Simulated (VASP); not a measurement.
# A VASP study of MnO (Manganosite) (LDA + U): structure first, properties next, part 2 of 2

Wanted: the relaxed cell of MnO (Manganosite) and its properties. The start is a cell from a database of measured crystal structures.

VASP 6.6.1, plane waves and PAW; the level of theory is named at each step.

Still holding for the runs below: The magnetic order is the lowest of the few collinear ones that converged above; longer or canted patterns were not tried. The cell is doubled for it, so bands and modes from the zone boundary of the chemical cell fold onto Γ and the labels are those of the larger cell.

So far, gap on the k-mesh (eV): step 2 (magnetic order: ferromagnetic) 0.483; step 3 (magnetic order: antiferromagnetic, q = (0, 0, 1/2)) 1.85; step 6 (full relaxation (LDA + U)) 2.04. The relaxed cell has a = 3.118, c = 7.484 Å (conventional setting).

### Step 9. Band structure (LDA + U)

The mesh alone shows little of the dispersion and can miss band extrema, so KPOINTS_OPT adds a path through the symmetry points after the self-consistent cycle.

Contents of INCAR:

```
SYSTEM = MnO
PREC = Accurate
ENCUT = 520
EDIFF = 1E-06
NELM = 100
ISMEAR = 0
SIGMA = 0.05
LREAL = .FALSE.
ALGO = Normal
GGA = CA
NBANDS = 35
ISPIN = 2
MAGMOM = 4.549 -4.549 0 0
LDAU = .TRUE.
LDAUTYPE = 2
LDAUL = 2 -1
LDAUU = 5 0
LDAUJ = 0 0
LDAUPRINT = 1
LASPH = .TRUE.
LMAXMIX = 4
LORBIT = 11
LWAVE = .FALSE.
LCHARG = .FALSE.
KPAR = 4
```

Contents of POSCAR:

```
MnO
1.0
    0.0000000000      2.2050742487      2.2050742487
    2.2050742487      0.0000000000      2.2050742487
    4.3507357792      4.3507357792      0.0594127183
Mn O
2 2
Direct
    0.0000000000      0.0000000000      0.0000000000
    0.0000000000      0.0000000000      0.5000000000
    0.5000000000      0.5000000000      0.2500000000
    0.5000000000      0.5000000000      0.7500000000
```

Contents of KPOINTS:

```
Automatic mesh
0
Gamma
9 9 9
0 0 0
```

Contents of KPOINTS_OPT:

```
Line mode
16
Line-mode
Reciprocal
  0.00000000   0.00000000   0.00000000 GAMMA
  0.00000000   0.50000000   0.50000000 L

  0.00000000   0.50000000   0.50000000 L
 -0.37673643   0.31163178   0.12326357 B1

 -0.31163178   0.31163178   0.50000000 B
  0.00000000   0.00000000   0.50000000 Z

  0.00000000   0.00000000   0.50000000 Z
  0.00000000   0.00000000   0.00000000 GAMMA

  0.00000000   0.00000000   0.00000000 GAMMA
 -0.34418411   0.34418411   0.00000000 X

 -0.34418411   0.31163178   0.31163178 Q
 -0.50000000   0.00000000   0.00000000 F

 -0.50000000   0.00000000   0.00000000 F
 -0.46744768   0.00000000   0.18836822 P1

 -0.46744768   0.00000000   0.18836822 P1
  0.00000000   0.00000000   0.50000000 Z

  0.00000000   0.50000000   0.50000000 L
  0.00000000   0.46744768   0.81163178 P
```

The projector-augmented-wave data sets are Mn_pv and O (LDA family, release 64).

The run is started by

```sh
$ mpirun -np 4 vasp_std
```

Elapsed: 1.8 min, on 4 MPI ranks of Intel Xeon Platinum 8375C at 2.90GHz (Ice Lake), shared host; peak memory 1.6 GiB; 7 min of CPU time.

Numbers from this step:

| Property | Result |
| --- | --- |
| bands | 35 |
| Fermi energy | 6.562 eV |
| pressure | 0.1297 GPa |
| least gap on mesh and path | 2.028 eV |
| least direct gap on mesh and path | 2.685 eV |
| valence top at k | 0, 0, 0.5 |

Both spin channels agree. The electronic bands at the labelled points (eV, zero at the valence-band top; v1 is the highest filled band, c1 the lowest empty one):

```
          point     v4     v3     v2     v1    c1    c2    c3    c4
              Γ  -1.86  -1.73  -0.66  -0.66  2.03  4.83  4.89  4.89
0.47 of the way  -1.96  -1.87  -0.55  -0.53  3.96  4.42  5.11  5.31
              L  -2.53  -1.93  -0.55  -0.28  3.59  5.57  5.90  6.04
0.47 of the way  -2.27  -1.84  -0.66  -0.54  4.20  5.40  5.57  6.03
             B1  -2.08  -2.08  -0.65  -0.42  4.90  4.94  5.36  6.12
      jump to B  -2.08  -2.08  -0.65  -0.42  4.90  4.94  5.36  6.12
0.53 of the way  -2.13  -1.55  -1.16  -0.34  4.57  4.59  4.76  5.49
              Z  -2.58  -2.20   0.00   0.00  3.87  4.47  4.81  4.81
0.47 of the way  -2.30  -2.11  -0.25  -0.25  3.07  4.38  4.85  4.85
              Γ  -1.86  -1.73  -0.66  -0.66  2.03  4.83  4.89  4.89
0.47 of the way  -2.09  -1.64  -0.89  -0.23  4.43  4.67  4.77  5.64
              X  -2.11  -2.01  -0.66  -0.46  4.91  5.07  5.22  6.17
      jump to Q  -2.11  -2.01  -0.66  -0.46  4.91  5.07  5.22  6.17
0.53 of the way  -2.33  -2.15  -0.45  -0.33  4.14  5.37  5.61  6.09
              F  -2.53  -2.12  -0.41  -0.26  3.85  5.71  5.75  5.92
0.47 of the way  -2.53  -2.09  -0.41  -0.29  3.84  5.62  5.85  5.92
             P1  -2.50  -2.01  -0.40  -0.40  3.81  5.54  5.90  5.91
0.53 of the way  -2.05  -1.67  -0.97  -0.38  4.28  4.59  4.95  5.26
              Z  -2.58  -2.20   0.00   0.00  3.87  4.47  4.81  4.81
      jump to L  -2.53  -1.93  -0.55  -0.28  3.59  5.57  5.90  6.04
0.53 of the way  -2.52  -1.94  -0.51  -0.33  3.67  5.56  5.90  5.99
              P  -2.50  -2.01  -0.40  -0.40  3.81  5.54  5.90  5.91
```

Of the projections kept (Mn, O), the largest for each band there; the rest of the weight can lie on other orbitals:

```
point       v4       v3       v2       v1       c1       c2       c3       c4
    Γ   O 0.97   O 0.97  Mn 0.60  Mn 0.60  Mn 0.57  Mn 0.91  Mn 0.99  Mn 0.99
    L  Mn 1.00  Mn 0.84  Mn 0.64  Mn 0.55  Mn 0.90  Mn 0.88  Mn 0.99  Mn 0.92
   B1  Mn 0.79  Mn 0.77  Mn 0.65  Mn 0.60  Mn 0.92  Mn 0.90  Mn 0.92  Mn 0.94
    B  Mn 0.79  Mn 0.77  Mn 0.65  Mn 0.60  Mn 0.92  Mn 0.90  Mn 0.92  Mn 0.94
    Z   O 0.85  Mn 0.74   O 0.55   O 0.55  Mn 0.89   O 0.58  Mn 0.99  Mn 0.99
    Γ   O 0.97   O 0.97  Mn 0.60  Mn 0.60  Mn 0.57  Mn 0.91  Mn 0.99  Mn 0.99
```

The path finds the gap of the mesh within 0.02 eV, so the mesh comes close to both band edges.

### Step 10. Total and projected DOS (LDA + U)

Here the states are counted by energy and projected on the atoms. The mesh is finer than in the run before.

Edit INCAR of step 9 so:

```diff
@@ -5,3 +5,3 @@
 NELM = 100
-ISMEAR = 0
+ISMEAR = -5
 SIGMA = 0.05
@@ -25 +25,2 @@
 KPAR = 4
+NEDOS = 2001
```

POSCAR is that of step 9.

Contents of KPOINTS:

```
Automatic mesh
0
Gamma
13 13 13
0 0 0
```

The run is started by

```sh
$ mpirun -np 4 vasp_std
```

It took 2.5 min on 4 MPI ranks; peak memory 2.1 GiB.

Numbers from this step:

```
irreducible k points : 231
Fermi energy         : 6.191 eV
pressure             : 0.1304 GPa
valence top at k     : 0, 0, 0.4615
gap on the k-mesh    : 2.035 eV
```

The density of states has structure finer than the step of the table below, so its rows give means over 0.5 eV, whole bins alone (the curve runs from -12.0 to 9.63 eV). Peaks (eV: height): total -4.92: 8.17, -2.11: 8.65, -0.42: 9.38, 6.17: 7.14; Mn d -2.11: 5.46, -0.42: 4.65, 6.01: 5.58, 6.17: 5.84; O p -4.92: 2.45, -2.75: 1.59, -2.11: 2.01, -0.42: 3.41; Mn p -5.24: 0.208, -5.00: 0.165, 5.69: 0.169, 6.01: 0.144; Mn s -5.88: 0.315, -2.11: 0.134, 4.57: 0.115, 7.94: 0.386.

States under -12.0 eV and over 9.6 eV are left out; both spin channels agree and are summed. Table of density of states by energy, zero at the valence-band top; means over each step; values in states/eV/cell:

```
energy (eV)    total     Mn d      O p     Mn p     Mn s      O s
       -7.0   9.5e-5   1.9e-5   3.0e-5        0   1.1e-5        0
       -6.5    0.566    0.110    0.184  0.00433   0.0607  0.00150
       -6.0     2.83    0.697    0.934   0.0461    0.212   0.0105
       -5.5     3.04    0.700     1.08    0.122    0.131   0.0148
       -5.0     5.82     2.48     1.80    0.131   0.0595   0.0185
       -4.5     3.84     1.55     1.26   0.0830   0.0472   0.0246
       -4.0     2.70    0.983    0.941   0.0767   0.0324   0.0123
       -3.5     3.19     1.30     1.10   0.0737   0.0253  0.00990
       -3.0     3.23     1.52     1.02   0.0614   0.0336   0.0118
       -2.5     4.03     2.74    0.772   0.0443   0.0324  0.00557
       -2.0     5.72     3.36     1.55   0.0700   0.0708   0.0141
       -1.5     1.03    0.456    0.394   0.0179  0.00818  0.00404
       -1.0     1.26    0.665    0.359   0.0159   0.0281   0.0289
       -0.5     6.18     3.07     2.20   0.0787   0.0287   0.0735
        0.0    0.554    0.250    0.227  0.00542   5.6e-4  0.00510
        0.5        0        0        0        0        0        0
        1.0        0        0        0        0        0        0
        1.5        0        0        0        0        0        0
        2.0  0.00260        0   1.3e-4        0   7.6e-4   6.0e-4
        2.5   0.0394   1.3e-4  0.00356   5.0e-4   0.0110  0.00820
        3.0   0.0847  0.00219   0.0110  0.00192   0.0211   0.0158
        3.5    0.296    0.109   0.0308  0.00637   0.0328   0.0250
        4.0     2.06     1.28    0.142   0.0250   0.0638   0.0503
        4.5     2.85     1.85    0.201   0.0414   0.0898   0.0713
        5.0     3.74     2.69    0.223   0.0533   0.0758   0.0691
        5.5     4.62     3.37    0.296    0.109   0.0902    0.105
        6.0     5.96     4.80    0.371    0.110   0.0697    0.103
        6.5     2.23     1.54    0.258   0.0724   0.0485   0.0575
        7.0    0.987    0.362    0.184   0.0897   0.0524   0.0403
        7.5     1.08    0.298    0.226    0.107   0.0863   0.0422
        8.0     1.43    0.283    0.264    0.115    0.281   0.0442
        8.5     1.11    0.153    0.187    0.115    0.237   0.0341
        9.0    0.883   0.0996    0.148    0.102    0.194   0.0240
```

The gap on this mesh is 2.04 eV. In the top eV of the valence band the largest shares in the PAW spheres are Mn d 50 % and O p 35 %; in the lowest eV of the conduction band, Mn s 27 %, O s 20 % and O p 10 %. The rest lies in smaller channels or between the spheres.

### Step 11. Zone-centre phonons (LDA + U)

Zone-centre modes test whether the atoms sit at a minimum within this cell. IBRION = 6 takes the force constants from differences of forces between displaced cells, so the forces must be tight.

Edit INCAR of step 10 so:

```diff
@@ -3,5 +3,5 @@
 ENCUT = 520
-EDIFF = 1E-06
+EDIFF = 1E-08
 NELM = 100
-ISMEAR = -5
+ISMEAR = 0
 SIGMA = 0.05
@@ -10,3 +10,3 @@
 GGA = CA
-NBANDS = 35
+NBANDS = 27
 ISPIN = 2
@@ -25,2 +25,6 @@
 KPAR = 4
-NEDOS = 2001
+IBRION = 6
+NFREE = 2
+POTIM = 0.015
+ISIF = 2
+NSW = 1
```

POSCAR is that of step 10.

Contents of KPOINTS:

```
Automatic mesh
0
Gamma
9 9 9
0 0 0
```

The run is started by

```sh
$ mpirun -np 4 vasp_std
```

Run time: 5.1 min. Hardware: 4 MPI ranks; peak memory 2.5 GiB.

The last energy, forces, stress and levels in OUTCAR belong to the last displaced cell, not to the cell of POSCAR.

Numbers from this step:

- bands: 27
- irreducible k points: 85
- pressure of the cell: 0.1219 GPa
- largest force of the cell: 0 eV/Å

Transverse limit, no LO-TO splitting. Modes at Γ, with each element's share of the kinetic energy:

```
mode  frequency (cm⁻¹)  Mn %  O %
   1              -0.3    77   23
   2              -0.3    77   23
   3              -0.3    77   23
   4             153.6   100    0
   5             153.6   100    0
   6             281.2     0  100
   7             281.2     0  100
   8             286.6    23   77
   9             286.6    23   77
  10             301.4   100    0
  11             322.4    23   77
  12             500.5     0  100
```

Displacements in mode 4 (153.6 cm⁻¹), the largest set to 1:
```
Mn1 -0.79  1.00  0.21
Mn2  0.79 -1.00 -0.21
O3   0.00  0.00  0.00
O4   0.00  0.00  0.00
```

Displacements in mode 6 (281.2 cm⁻¹), the largest set to 1:
```
Mn1  0.00  0.00  0.00
Mn2  0.00  0.00  0.00
O3   0.89 -1.00 -0.11
O4  -0.89  1.00  0.11
```

The three acoustic modes lie within 0.3 cm⁻¹ of zero, and all others are real.

### Step 12. Optical spectrum (LDA + U)

LOPTICS sums transitions from filled to empty bands. The mesh is finer than in the run before. NBANDS is raised for it.

Edit INCAR of step 11 so:

```diff
@@ -3,3 +3,3 @@
 ENCUT = 520
-EDIFF = 1E-08
+EDIFF = 1E-06
 NELM = 100
@@ -10,3 +10,3 @@
 GGA = CA
-NBANDS = 27
+NBANDS = 51
 ISPIN = 2
@@ -25,6 +25,4 @@
 KPAR = 4
-IBRION = 6
-NFREE = 2
-POTIM = 0.015
-ISIF = 2
-NSW = 1
+LOPTICS = .TRUE.
+NEDOS = 1500
+CSHIFT = 0.1
```

POSCAR is that of step 11.

Contents of KPOINTS:

```
Automatic mesh
0
Gamma
12 12 12
0 0 0
```

The run is started by

```sh
$ mpirun -np 4 vasp_std
```

It took 2.9 min on 4 MPI ranks; peak memory 4.5 GiB.

These are independent-particle spectra without excitons or local fields, and fine structure depends on the mesh and on CSHIFT.

This step gave:

* bands: 51
* irreducible k points: 189
* Fermi energy: 6.386 eV
* pressure: 0.1198 GPa
* valence top at k: 0, 0, 0.5
* gap on the k-mesh: 2.028 eV

The imaginary dielectric function, xx by photon energy; read off at these points:

```
photon energy (eV)  imaginary dielectric function, xx
               0.0                                  0
               1.0                             0.0189
               2.0                             0.0518
               3.0                              0.529
               4.0                               2.17
               5.0                               2.76
               6.0                               6.13
               6.6                               8.65
               7.0                               5.04
               8.0                               3.46
               9.0                               3.28
              10.0                               2.55
              10.8                               3.47
              11.0                               3.33
              12.0                               2.25
              13.0                               2.40
              14.0                               2.41
              15.0                               2.50
              16.0                               2.45
              17.0                               1.82
              18.0                               1.42
              19.0                              0.962
              20.0                              0.893
              21.0                              0.735
              22.0                              0.585
              23.0                              0.485
              24.0                              0.443
```

Real dielectric function, xx against photon energy:

photon energy (eV), real dielectric function, xx and a bar from the least value:
```
      0.0       4.93 #####################
      0.5       4.95 #####################
      1.0       5.02 #####################
      1.5       5.14 ######################
      2.0       5.35 #######################
      2.5       5.69 ########################
      3.0       6.22 ##########################
      3.5       6.78 ############################
      4.0       7.21 ##############################
      4.5       6.00 #########################
      5.0       6.47 ###########################
      5.5       6.77 ############################
      6.0       6.86 #############################
      6.5       3.52 ###############
      7.0       0.36 ###
      7.5       1.16 ######
      8.0       1.16 ######
      8.5       1.67 ########
      9.0       1.07 ######
      9.5       1.16 ######
     10.0       1.41 #######
     10.5       1.98 #########
     11.0       1.05 ######
     11.5       0.73 ####
     12.0       1.05 ######
     12.5       1.14 ######
     13.0       1.13 ######
     13.5       0.82 #####
     14.0       0.66 ####
     14.5       0.83 #####
     15.0       0.87 #####
     15.5       0.29 ###
     16.0      -0.13 #
     16.5      -0.28 
     17.0      -0.17 #
     17.5      -0.37 
     18.0      -0.39 
     18.5      -0.19 #
     19.0      -0.07 #
     19.5       0.08 ##
     20.0       0.01 ##
     20.5       0.08 ##
     21.0       0.14 ##
     21.5       0.19 ##
     22.0       0.28 ###
     22.5       0.33 ###
     23.0       0.42 ###
     23.5       0.48 ###
     24.0       0.50 ####
     24.5       0.59 ####
```

### Step 13. Band structure (LDA + U), changed input

Levels along the symmetry lines show where the bands peak and cross; KPOINTS_OPT computes them in the converged potential. Some settings are moved from the usual, to see what they do.

Edit INCAR of step 12 so:

```diff
@@ -8,5 +8,5 @@
 LREAL = .FALSE.
-ALGO = Normal
+ALGO = Conjugate
 GGA = CA
-NBANDS = 51
+NBANDS = 35
 ISPIN = 2
@@ -25,4 +25,2 @@
 KPAR = 4
-LOPTICS = .TRUE.
-NEDOS = 1500
-CSHIFT = 0.1
+NELECT = 37.5
```

POSCAR is that of step 12.

Contents of KPOINTS:

```
Automatic mesh
0
Gamma
4 4 4
0 0 0
```

KPOINTS_OPT is that of step 9.

The run is started by

```sh
$ mpirun -np 4 vasp_std
```

Run time: 68 s. Hardware: 4 MPI ranks; peak memory 0.88 GiB.

The run converged; its settings lie outside those of the reference runs, so its numbers are set aside.

Settings moved from the usual: ALGO = Conjugate, k-mesh = 4×4×4 and NELECT = 37.5.

NELECT differs from the neutral count, so the cell is charged against a uniform background: another system, not a numerical setting. The mesh holds 13 irreducible points against 85. ALGO acts on the way to self-consistency or on speed; a fully converged result doesn't depend on them, though slow mixing can meet EDIFF with the stress still off.

### Step 14. What came out

* relaxed volume: 10.51 Å³/atom
* relaxed conventional cell a, b, c: 3.118, 3.118, 7.484 Å; angles 90.0, 90.0, 120.0°
* space group after relaxing, within 0.02 Å: R-3m (No. 166)
* moment of the cell (13×13×13 mesh): 0 μB
* largest site moment (13×13×13 mesh): 4.55 μB on Mn1
* band gap: 2.03 eV, indirect (least direct gap of that run 2.69 eV)
* gap among the points of the DOS mesh alone, an upper bound: 2.04 eV
* highest zone-centre mode: 501 cm⁻¹
* strongest peak of ε2, mean over directions: 6.56 eV
* ε1 at zero frequency, no local fields, mean: 4.93

In words: With LDA + U, MnO (Manganosite) relaxes to 10.51 Å³/atom in space group R-3m, has an indirect gap of 2.03 eV and keeps moments of up to 4.55 μB (13×13×13 mesh). Against the listed cell the volume lies -4.4 %, and the symmetry falls from Fm-3m to R-3m, as the imposed magnetic order allows. Band structure (LDA + U): The path shows an indirect gap of 2.03 eV (valence top at Z, conduction bottom at Γ). The least direct gap is 2.69 eV. Zone-centre phonons (LDA + U): The highest mode in this list at Γ, 500.5 cm⁻¹, is mostly motion of O (100 % of the kinetic energy). Semilocal functionals usually underestimate gaps. Only a few collinear orders were tried, on the cell as listed. Modes at Γ alone can't show that the crystal is stable at other wave vectors, and the LO-TO splitting is not included. No search among competing phases was made, and a listed structure need not be the one stable at ambient conditions. All values are for a static lattice at zero temperature.

[Lines on the potential files, build, host, timing and source positions are cut from VASP's logs without a mark.]

[Logs are printed without paths, hosts, clocks, repeated set-up lines and the standing remarks that a program may print on its own settings, such as how far it seeks lower states.]

[Hosts, paths, dates, database ids (printed as entryN), source tags and the programs' standing remarks are cut or masked in the printed files.]

[A measured line is paired with the nearest computed mode of its activity, which favours agreement.]

[In band tables of VASP the shares of atoms and orbitals are scaled to a sum of 1 inside the atoms' spheres.]
